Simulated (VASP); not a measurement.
Write the native input for VASP 6.6.1 that does the following.

```
Task                   : electric field gradients
Functional             : PBE
Potentials or basis    : VASP PAW PBE potentials, release 64 (Pb_d, S, O)
Cutoff                 : 520 eV
k mesh                 : 3 × 3 × 3
Occupations            : fermi-dirac, width 0.01 eV
Spin                   : no spin polarisation
Dipole correction      : no
Further INCAR settings : LREAL = Auto; ALGO = Fast; EDIFF = 1e-08; NBANDS = 122
```

The structure of Pb8SO15 (a cell with a defect) (PbO2) lies in POSCAR:

```
Pb8SO15
1.0
    0.0000000000      5.1400000000      5.1400000000
    5.1400000000      0.0000000000      5.1400000000
    5.1400000000      5.1400000000      0.0000000000
Pb S O
8 1 15
Direct
    0.0000000000      0.0000000000      0.0000000000
    0.0000000000      0.0000000000      0.5000000000
    0.0000000000      0.5000000000      0.0000000000
    0.0000000000      0.5000000000      0.5000000000
    0.5000000000      0.0000000000      0.0000000000
    0.5000000000      0.0000000000      0.5000000000
    0.5000000000      0.5000000000      0.0000000000
    0.5000000000      0.5000000000      0.5000000000
    0.1250000000      0.1250000000      0.1250000000
    0.1250000000      0.1250000000      0.6250000000
    0.1250000000      0.6250000000      0.1250000000
    0.1250000000      0.6250000000      0.6250000000
    0.6250000000      0.1250000000      0.1250000000
    0.6250000000      0.1250000000      0.6250000000
    0.6250000000      0.6250000000      0.1250000000
    0.6250000000      0.6250000000      0.6250000000
    0.3750000000      0.3750000000      0.3750000000
    0.3750000000      0.3750000000      0.8750000000
    0.3750000000      0.8750000000      0.3750000000
    0.3750000000      0.8750000000      0.8750000000
    0.8750000000      0.3750000000      0.3750000000
    0.8750000000      0.3750000000      0.8750000000
    0.8750000000      0.8750000000      0.3750000000
    0.8750000000      0.8750000000      0.8750000000
```

One way to write it, as run:

INCAR

```
SYSTEM = Pb8SO15
ALGO = Fast
EDIFF = 1E-8
ENCUT = 520
GGA = PE
ISIF = 2
ISMEAR = -1
LASPH = .True.
LCHARG = .False.
LEFG = .True.
LREAL = Auto
LWAVE = .False.
NBANDS = 122
NELM = 100
PREC = Accurate
SIGMA = 0.01
```

KPOINTS

```
k-points
0
Gamma
  3 3 3
  0 0 0
```

Potentials or basis: VASP PAW PBE potentials, release 64 (Pb_d, S, O).

Run with:

```console
$ cat potpaw_PBE.64/Pb_d/POTCAR potpaw_PBE.64/S/POTCAR potpaw_PBE.64/O/POTCAR > POTCAR
$ mpirun -np 1 vasp_std > vasp.out
```

Results of the run:

```
Pressure               : 43.3 GPa
Largest force          : 5.760 eV/Å
Band gap on the k mesh : none (metal or under the smearing width)
```

Caveat: the pressure on the cell as given is tens of GPa.

Run time: 7 min on 1 thread of Intel(R) Xeon(R) Platinum 8559C (Emerald Rapids), with other jobs on the host, peak memory 0.42 GiB.
